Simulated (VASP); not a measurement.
## Gap of HfO2, level by level

How does the gap of HfO2 depend on the functional? The levels: LDA, PBEsol, PBE, r2SCAN, TB-mBJ, AM05, BLYP, HSE06, PBE + SOC and TB-mBJ + SOC. The start is a cell from a database of measured crystal structures.

Method: LDA; plane waves and PAW (Hf_pv, O), in the first sound run; inputs show where later runs differ, in VASP 6.6.1.

### 1. Starting point

The structure is monoclinic, space group P2_1/c (No. 14). Conventional cell: a = 5.118 Å, b = 5.186 Å, c = 5.284 Å, α = 90.00°, β = 99.35°, γ = 90.00°. Hf has 7 O at 2.03 to 2.25 Å nearest. Nearest to O lie 4 Hf at 2.14 to 2.25 Å. O has 3 Hf at 2.03 to 2.12 Å nearest. Farther neighbours and most contacts between anions are not listed.

### 2. Bands with LDA, k 3×3×3

Levels along the symmetry lines show where the bands peak and cross; KPOINTS_OPT computes them in the converged potential. LDA, the lowest rung, knows the local density alone.

File INCAR:

```
SYSTEM = HfO2
PREC = Accurate
ENCUT = 520
EDIFF = 1E-06
NELM = 100
ISMEAR = 0
SIGMA = 0.02
LREAL = .FALSE.
ALGO = Normal
GGA = CA
NBANDS = 72
LASPH = .TRUE.
LORBIT = 11
LWAVE = .FALSE.
LCHARG = .FALSE.
KPAR = 2
NCORE = 4
```

File POSCAR:

```
HfO2
1.0
    5.1180000000      0.0000000000      0.0000000000
    0.0000000000      5.1857000000      0.0000000000
   -0.8586630598      0.0000000000      5.2138671406
Hf O
4 8
Direct
    0.2755000000      0.0397000000      0.2080000000
    0.7245000000      0.5397000000      0.2920000000
    0.7245000000      0.9603000000      0.7920000000
    0.2755000000      0.4603000000      0.7080000000
    0.4487000000      0.7581000000      0.4801000000
    0.5513000000      0.2581000000      0.0199000000
    0.5513000000      0.2419000000      0.5199000000
    0.4487000000      0.7419000000      0.9801000000
    0.0742000000      0.3316000000      0.3467000000
    0.9258000000      0.8316000000      0.1533000000
    0.9258000000      0.6684000000      0.6533000000
    0.0742000000      0.1684000000      0.8467000000
```

File KPOINTS:

```
Automatic mesh
0
Gamma
3 3 3
0 0 0
```

File KPOINTS_OPT:

```
Line mode
12
Line-mode
Reciprocal
  0.00000000   0.00000000   0.00000000 GAMMA
  0.00000000   0.00000000   0.50000000 Y

  0.00000000   0.00000000   0.50000000 Y
 -0.43273102   0.00000000   0.57260065 H

 -0.43273102   0.00000000   0.57260065 H
 -0.50000000   0.00000000   0.50000000 C

 -0.50000000   0.00000000   0.50000000 C
 -0.50000000   0.50000000   0.50000000 E

 -0.50000000   0.50000000   0.50000000 E
 -0.56726898   0.50000000   0.42739935 M1

 -0.56726898   0.50000000   0.42739935 M1
 -0.50000000   0.50000000   0.00000000 A

 -0.50000000   0.50000000   0.00000000 A
 -0.50000000   0.00000000   0.00000000 X

 -0.50000000   0.00000000   0.00000000 X
 -0.56726898   0.00000000   0.42739935 H1

 -0.43273102   0.50000000   0.57260065 M
  0.00000000   0.50000000   0.50000000 D

  0.00000000   0.50000000   0.50000000 D
  0.00000000   0.50000000   0.00000000 Z

  0.00000000   0.00000000   0.50000000 Y
  0.00000000   0.50000000   0.50000000 D
```

Potentials, in the order of the species: Hf_pv and O (PBE family, release 64).

On the command line:

```console
$ mpirun -np 8 vasp_std
```

Output:

```text
[banner, memory and clock lines left out]
running    8 mpi-ranks, on    1 nodes
 distrk:  each k-point on    4 cores,    2 groups
 distr:  one band on    4 cores,    1 groups

 POSCAR found type information on POSCAR HfO
 POSCAR found :  2 types and      12 ions
|                                                                             |
|               ----> ADVICE to this user running VASP <----                  |
|                                                                             |
|     You enforced a specific xc type in the INCAR file but a different       |
|     [... a line on the potential file left out ...]
|     I HOPE YOU KNOW WHAT YOU ARE DOING!                                     |
|                                                                             |

 LDA part: xc-table for (Slater(with rela. corr.)+CA(PZ))
 , standard interpolation
 POSCAR, INCAR and KPOINTS ok, starting setup
 FFT: planning ... GRIDC
 FFT: planning ... GRID_SOFT
 FFT: planning ... GRID
 WAVECAR not read
 entering main loop
       N       E                     dE             d eps       ncg     rms          rms(c)
DAV:   1     0.507667800673E+03    0.50767E+03   -0.47914E+04  1440   0.122E+03
DAV:   2    -0.118927783653E+03   -0.62660E+03   -0.59607E+03  1680   0.342E+02
DAV:   3    -0.152939816755E+03   -0.34012E+02   -0.33754E+02  1736   0.700E+01
DAV:   4    -0.153276619425E+03   -0.33680E+00   -0.33652E+00  1696   0.736E+00
DAV:   5    -0.153281199665E+03   -0.45802E-02   -0.45798E-02  1728   0.801E-01    0.110E+02
DAV:   6    -0.133881245666E+03    0.19400E+02   -0.51528E+01  1528   0.311E+01    0.869E+01
DAV:   7    -0.133263207145E+03    0.61804E+00   -0.48032E+00  1680   0.862E+00    0.505E+01
DAV:   8    -0.133166825970E+03    0.96381E-01   -0.50113E-01  1616   0.356E+00    0.150E+01
DAV:   9    -0.133092880153E+03    0.73946E-01   -0.19237E-01  1544   0.193E+00    0.714E+00
DAV:  10    -0.133090612731E+03    0.22674E-02   -0.10531E-02  1776   0.440E-01    0.152E+00
DAV:  11    -0.133090581713E+03    0.31018E-04   -0.12456E-03  1704   0.152E-01    0.368E-01
DAV:  12    -0.133090588896E+03   -0.71827E-05   -0.37957E-05  1784   0.392E-02    0.920E-02
DAV:  13    -0.133090586990E+03    0.19054E-05   -0.84519E-06  1680   0.140E-02    0.332E-02
DAV:  14    -0.133090586907E+03    0.83249E-07   -0.16436E-06  1360   0.689E-03
   1 F= -.13309059E+03 E0= -.13309059E+03  d E =-.515917E-33
 Start KPOINTS_OPT (optional k-point list driver)
k-point batch [1-10\132]
       N       E                     dE             ncg
DAV:   1    -0.226009452879E+04   -0.83887E+04     1440
DAV:   2    -0.804486333176E+04   -0.57848E+04     1664
DAV:   3    -0.838715412876E+04   -0.34229E+03     1744
DAV:   4    -0.839170971312E+04   -0.45556E+01     1744
DAV:   5    -0.839180956517E+04   -0.99852E-01     1856
DAV:   6    -0.839181278632E+04   -0.32211E-02     1832
DAV:   7    -0.839181289928E+04   -0.11296E-03     1856
DAV:   8    -0.839181290405E+04   -0.47762E-05     1512
DAV:   9    -0.839181290430E+04   -0.24594E-06     1152
[...]
k-point batch [131-132\132]
       N       E                     dE             ncg
DAV:   1     0.149468837097E+05   -0.46653E+04      288
DAV:   2     0.137742829088E+05   -0.11726E+04      320
DAV:   3     0.137059804981E+05   -0.68302E+02      352
DAV:   4     0.137050651464E+05   -0.91535E+00      344
DAV:   5     0.137050463832E+05   -0.18763E-01      368
DAV:   6     0.137050458112E+05   -0.57194E-03      352
DAV:   7     0.137050457994E+05   -0.11822E-04      376
DAV:   8     0.137050457992E+05   -0.19833E-06      304
```

The job ended after 2.3 min (8 MPI ranks of Intel Xeon Platinum 8259CL at 2.50GHz (Skylake/Cascade Lake), shared host; peak memory 1.5 GiB; 15 min of CPU time).

The logs omit lines about the potential files and the build; timing stands in the text.

Parts of OUTCAR (step 2):

```text
ion  position               nearest neighbor table
   1  0.276  0.040  0.208-   9 2.03  10 2.07  12 2.12   5 2.14   6 2.17   8 2.23   7 2.25   3 3.31
                             4 3.43   4 3.43   2 3.45   2 3.45   3 3.45   3 3.56
   2  0.724  0.540  0.292-  10 2.03   9 2.07  11 2.12   6 2.14   5 2.17   7 2.23   8 2.25   4 3.31
                             3 3.43   3 3.43   1 3.45   1 3.45   4 3.45   4 3.56
   3  0.724  0.960  0.792-  11 2.03  12 2.07  10 2.12   7 2.14   8 2.17   6 2.23   5 2.25   1 3.31
                             2 3.43   2 3.43   4 3.45   4 3.45   1 3.45   1 3.56
   4  0.276  0.460  0.708-  12 2.03  11 2.07   9 2.12   8 2.14   7 2.17   5 2.23   6 2.25   2 3.31
                             1 3.43   1 3.43   3 3.45   3 3.45   2 3.45   2 3.56
   5  0.449  0.758  0.480-   1 2.14   2 2.17   4 2.23   3 2.25
   6  0.551  0.258  0.020-   2 2.14   1 2.17   3 2.23   4 2.25
   7  0.551  0.242  0.520-   3 2.14   4 2.17   2 2.23   1 2.25
   8  0.449  0.742  0.980-   4 2.14   3 2.17   1 2.23   2 2.25
   9  0.074  0.332  0.347-   1 2.03   2 2.07   4 2.12
  10  0.926  0.832  0.153-   2 2.03   1 2.07   3 2.12
  11  0.926  0.668  0.653-   3 2.03   4 2.07   2 2.12
  12  0.074  0.168  0.847-   4 2.03   3 2.07   1 2.12

  LATTYP: Found a simple monoclinic cell.
 ALAT       =     5.1180000000
 B/A-ratio  =     1.0132278234
 C/A-ratio  =     1.0324540836
 COS(beta)  =    -0.1624993963

 Subroutine GETGRP returns: Found  4 space group operations
 (whereof  2 operations were pure point group operations)

The static configuration has the point symmetry S_2 .
 The point group associated with its full space group is C_2h.

 Found     10 irreducible k-points:

   k-points           NKPTS =     10   k-points in BZ     NKDIM =     10   number of bands    NBANDS=     72

   dimension x,y,z NGX =    40 NGY =   40 NGZ =   40
   dimension x,y,z NGXF=    80 NGYF=   80 NGZF=   80

   ENCUT  =  520.0 eV  38.22 Ry    6.18 a.u.   9.52  9.64  9.82*2*pi/ulx,y,z

   NELECT =      88.0000    total number of electrons

 k-points in reciprocal lattice and weights: Automatic mesh
   0.00000000  0.00000000  0.00000000       0.037
   0.33333333  0.00000000  0.00000000       0.074
   0.00000000  0.33333333  0.00000000       0.074
   0.33333333  0.33333333  0.00000000       0.148
   0.00000000  0.00000000  0.33333333       0.074
   0.33333333  0.00000000  0.33333333       0.074
  -0.33333333  0.00000000  0.33333333       0.074
   0.00000000  0.33333333  0.33333333       0.148
   0.33333333  0.33333333  0.33333333       0.148
  -0.33333333  0.33333333  0.33333333       0.148

 average (electrostatic) potential at core
       1 -37.5989       2 -37.5989       3 -37.5989       4 -37.5989       5 -70.5780
       6 -70.5780       7 -70.5780       8 -70.5780       9 -70.2185      10 -70.2185
      11 -70.2185      12 -70.2185

 E-fermi :   2.8690

 k-point     1 :       0.0000    0.0000    0.0000
  band No.  band energies     occupation
    ...
     40       1.6967      2.00000
     41       2.1512      2.00000
     42       2.1793      2.00000
     43       2.5362      2.00000
     44       2.7031      2.00000
     45       7.0508      0.00000
     46       7.6375      0.00000
     47       7.8223      0.00000
     48       8.0394      0.00000
     49       8.2266      0.00000
    ...

 k-point     2 :       0.3333    0.0000    0.0000
  band No.  band energies     occupation
    ...
     40       1.8492      2.00000
     41       2.0311      2.00000
     42       2.1289      2.00000
     43       2.1645      2.00000
     44       2.6343      2.00000
     45       6.7820      0.00000
     46       7.5299      0.00000
     47       7.8000      0.00000
     48       7.8121      0.00000
     49       8.3775      0.00000
    ...

 k-point     3 :       0.0000    0.3333    0.0000
  band No.  band energies     occupation
    ...
     40       1.7522      2.00000
     41       1.8140      2.00000
     42       1.9217      2.00000
     43       2.3537      2.00000
     44       2.3959      2.00000
     45       7.6765      0.00000
     46       7.6805      0.00000
     47       7.8400      0.00000
     48       8.0416      0.00000
     49       8.2409      0.00000
    ...

  Total       -8.4061198     -9.1180152     -7.8566035      0.0000000      0.0000000     -0.4243172
  in kB      -97.3281635   -105.5706665    -90.9657260      0.0000000      0.0000000     -4.9128509
  external PRESSURE =     -97.9548520 kB  Pullay stress =       0.0000000 kB

  energy-cutoff  :      520.00
  volume of cell :      138.38
      direct lattice vectors                 reciprocal lattice vectors
     5.118000000  0.000000000  0.000000000     0.195388824  0.000000000  0.032178259
     0.000000000  5.185700000  0.000000000     0.000000000  0.192837997  0.000000000
    -0.858663060  0.000000000  5.213867141     0.000000000  0.000000000  0.191796218

 POSITION                                       TOTAL-FORCE (eV/Angst)
 -----------------------------------------------------------------------------------
      1.23141      0.20587      1.08448         0.143099      0.097828     -0.030916
      3.45726      2.79872      1.52245        -0.143099      0.097828      0.030916
      3.02793      4.97983      4.12938        -0.143099     -0.097828      0.030916
      0.80208      2.38698      3.69142         0.143099     -0.097828     -0.030916
      1.88420      3.93128      2.50318         0.023845     -0.037894     -0.082929
      2.80447      1.33843      0.10376        -0.023845     -0.037894      0.082929
      2.37513      1.25442      2.71069        -0.023845      0.037894      0.082929
      1.45487      3.84727      5.11011         0.023845      0.037894     -0.082929
      0.08206      1.71958      1.80765        -0.372777      0.192493     -0.004691
      4.60661      4.31243      0.79929         0.372777      0.192493      0.004691
      4.17728      3.46612      3.40622         0.372777     -0.192493      0.004691
     -0.34727      0.87327      4.41458        -0.372777     -0.192493     -0.004691
 -----------------------------------------------------------------------------------
    total drift:                                0.000000     -0.000000      0.000000

  FREE ENERGIE OF THE ION-ELECTRON SYSTEM (eV)
  ---------------------------------------------------
  free  energy   TOTEN  =      -133.0905869070 eV

  energy  without entropy=     -133.0905869070  energy(sigma->0) =     -133.09058691

 total charge
# of ion       s       p       d       tot
------------------------------------------
    1        0.313   6.653   1.505   8.471
    2        0.313   6.653   1.505   8.471
    3        0.313   6.653   1.505   8.471
    4        0.313   6.653   1.505   8.471
    5        1.544   3.516   0.000   5.060
    6        1.544   3.516   0.000   5.060
    7        1.544   3.516   0.000   5.060
    8        1.544   3.516   0.000   5.060
    9        1.549   3.527   0.000   5.076
   10        1.549   3.527   0.000   5.076
   11        1.549   3.527   0.000   5.076
   12        1.549   3.527   0.000   5.076
--------------------------------------------------
tot         13.625  54.780   6.022  74.428

[... 3 further parts left out ...]
```

Spin-orbit coupling is off here; it can split and shift levels that hold much weight on Hf by tenths of an eV or more. Harder data sets than Hf_pv exist (the GW ones), and pressures, volumes and forces can shift noticeably with them. The PAW data sets were made with PBE, though LDA sets exist; this is a small mismatch. At this level the cell is under a tension of 9.8 GPa, so at these settings it is away from equilibrium.

This step gave:

```
SCF cycles                             : 14
electrons                              : 88
bands                                  : 72
irreducible k-points                   : 10
symmetry operations                    : 4
free energy (TOTEN)                    : -133.0906 eV
Fermi energy                           : 2.869 eV
pressure                               : -9.795 GPa
metallic, judged on the points sampled : no
least gap on mesh and path             : 3.931 eV
least direct gap on mesh and path      : 4.004 eV
valence top at k                       : 0, 0, 0
conduction bottom at k                 : -0.5, 0, 0
least direct gap at k                  : -0.5183, 0, 0.1166
```

The electronic bands at the labelled points (eV, zero at the valence-band top; v1 is the highest filled band, c1 the lowest empty one):

```tsv
point	v4	v3	v2	v1	c1	c2	c3	c4
Γ	-0.55	-0.52	-0.17	0.00	4.35	4.93	5.12	5.34
0.55 of the way	-0.76	-0.61	-0.38	-0.26	4.46	4.79	4.94	5.35
Y	-0.81	-0.81	-0.49	-0.49	4.62	4.62	5.07	5.07
0.45 of the way	-0.91	-0.78	-0.52	-0.37	4.36	4.61	5.02	5.21
H	-1.07	-0.76	-0.65	-0.35	4.16	4.37	5.30	5.43
0.45 of the way	-1.05	-0.85	-0.60	-0.42	4.20	4.31	5.35	5.44
C	-0.98	-0.98	-0.50	-0.50	4.26	4.26	5.40	5.40
0.45 of the way	-0.85	-0.85	-0.62	-0.62	4.27	4.27	5.29	5.29
E	-1.04	-1.04	-0.75	-0.75	4.42	4.42	5.13	5.13
0.45 of the way	-1.04	-1.04	-0.74	-0.74	4.42	4.42	5.14	5.14
M1	-1.03	-1.03	-0.72	-0.72	4.44	4.44	5.16	5.16
0.45 of the way	-1.05	-1.05	-0.69	-0.69	4.57	4.57	5.14	5.14
A	-0.90	-0.90	-0.59	-0.59	4.67	4.67	5.11	5.11
0.45 of the way	-0.96	-0.65	-0.64	-0.39	4.31	4.60	5.10	5.34
X	-0.69	-0.58	-0.49	-0.09	3.93	4.99	5.08	5.13
0.45 of the way	-0.85	-0.84	-0.52	-0.05	3.99	4.74	5.09	5.32
H1	-1.07	-0.76	-0.65	-0.35	4.16	4.37	5.30	5.43
jump to M	-1.03	-1.03	-0.72	-0.72	4.44	4.44	5.16	5.16
0.45 of the way	-0.95	-0.95	-0.64	-0.64	4.53	4.53	5.24	5.24
D	-0.92	-0.92	-0.63	-0.63	4.81	4.81	4.95	4.95
0.45 of the way	-0.80	-0.80	-0.54	-0.54	4.89	4.89	5.11	5.11
Z	-0.81	-0.81	-0.42	-0.42	4.94	4.94	5.43	5.43
jump to Y	-0.81	-0.81	-0.49	-0.49	4.62	4.62	5.07	5.07
0.45 of the way	-0.80	-0.80	-0.59	-0.59	4.67	4.67	5.15	5.15
D	-0.92	-0.92	-0.63	-0.63	4.81	4.81	4.95	4.95
```

Of the projections kept (Hf, O), the largest for each band there, as a share of the weight inside these atoms' spheres; weight between the spheres isn't counted:

```tsv
point	v4	v3	v2	v1	c1	c2	c3	c4
Γ	O 0.92	O 0.88	O 0.92	O 0.99	Hf 0.94	Hf 0.98	Hf 0.84	Hf 0.90
Y	O 0.84	O 0.84	O 0.92	O 0.92	Hf 0.84	Hf 0.84	Hf 0.94	Hf 0.94
H	O 0.85	O 0.94	O 0.86	O 0.93	Hf 0.87	Hf 0.88	Hf 0.84	Hf 0.85
C	O 0.88	O 0.88	O 0.91	O 0.91	Hf 0.88	Hf 0.88	Hf 0.82	Hf 0.82
E	O 0.83	O 0.83	O 0.86	O 0.86	Hf 0.85	Hf 0.85	Hf 0.91	Hf 0.91
M1	O 0.83	O 0.83	O 0.87	O 0.87	Hf 0.85	Hf 0.85	Hf 0.91	Hf 0.91
```

Force by atom:

```tsv
atom	x (eV/Å)	y (eV/Å)	z (eV/Å)	size
Hf1	0.143	0.098	-0.031	0.176
Hf2	-0.143	0.098	0.031	0.176
Hf3	-0.143	-0.098	0.031	0.176
Hf4	0.143	-0.098	-0.031	0.176
O5	0.024	-0.038	-0.083	0.094
O6	-0.024	-0.038	0.083	0.094
O7	-0.024	0.038	0.083	0.094
O8	0.024	0.038	-0.083	0.094
O9	-0.373	0.192	-0.005	0.420
O10	0.373	0.192	0.005	0.420
O11	0.373	-0.192	0.005	0.420
O12	-0.373	-0.192	-0.005	0.420
```

The gap is 3.93 eV, indirect, from Γ to X.

(Continued in part 2 of 6.)

[Lines on the potential files, build, host, timing and source positions are cut from VASP's logs without a mark.]

[Logs are printed without paths, hosts, clocks, repeated set-up lines and the standing remarks that a program may print on its own settings, such as how far it seeks lower states.]

[Hosts, paths, dates, database ids (printed as entryN), source tags and the programs' standing remarks are cut or masked in the printed files.]

[A measured line is paired with the nearest computed mode of its activity, which favours agreement.]

[In band tables of VASP the shares of atoms and orbitals are scaled to a sum of 1 inside the atoms' spheres.]
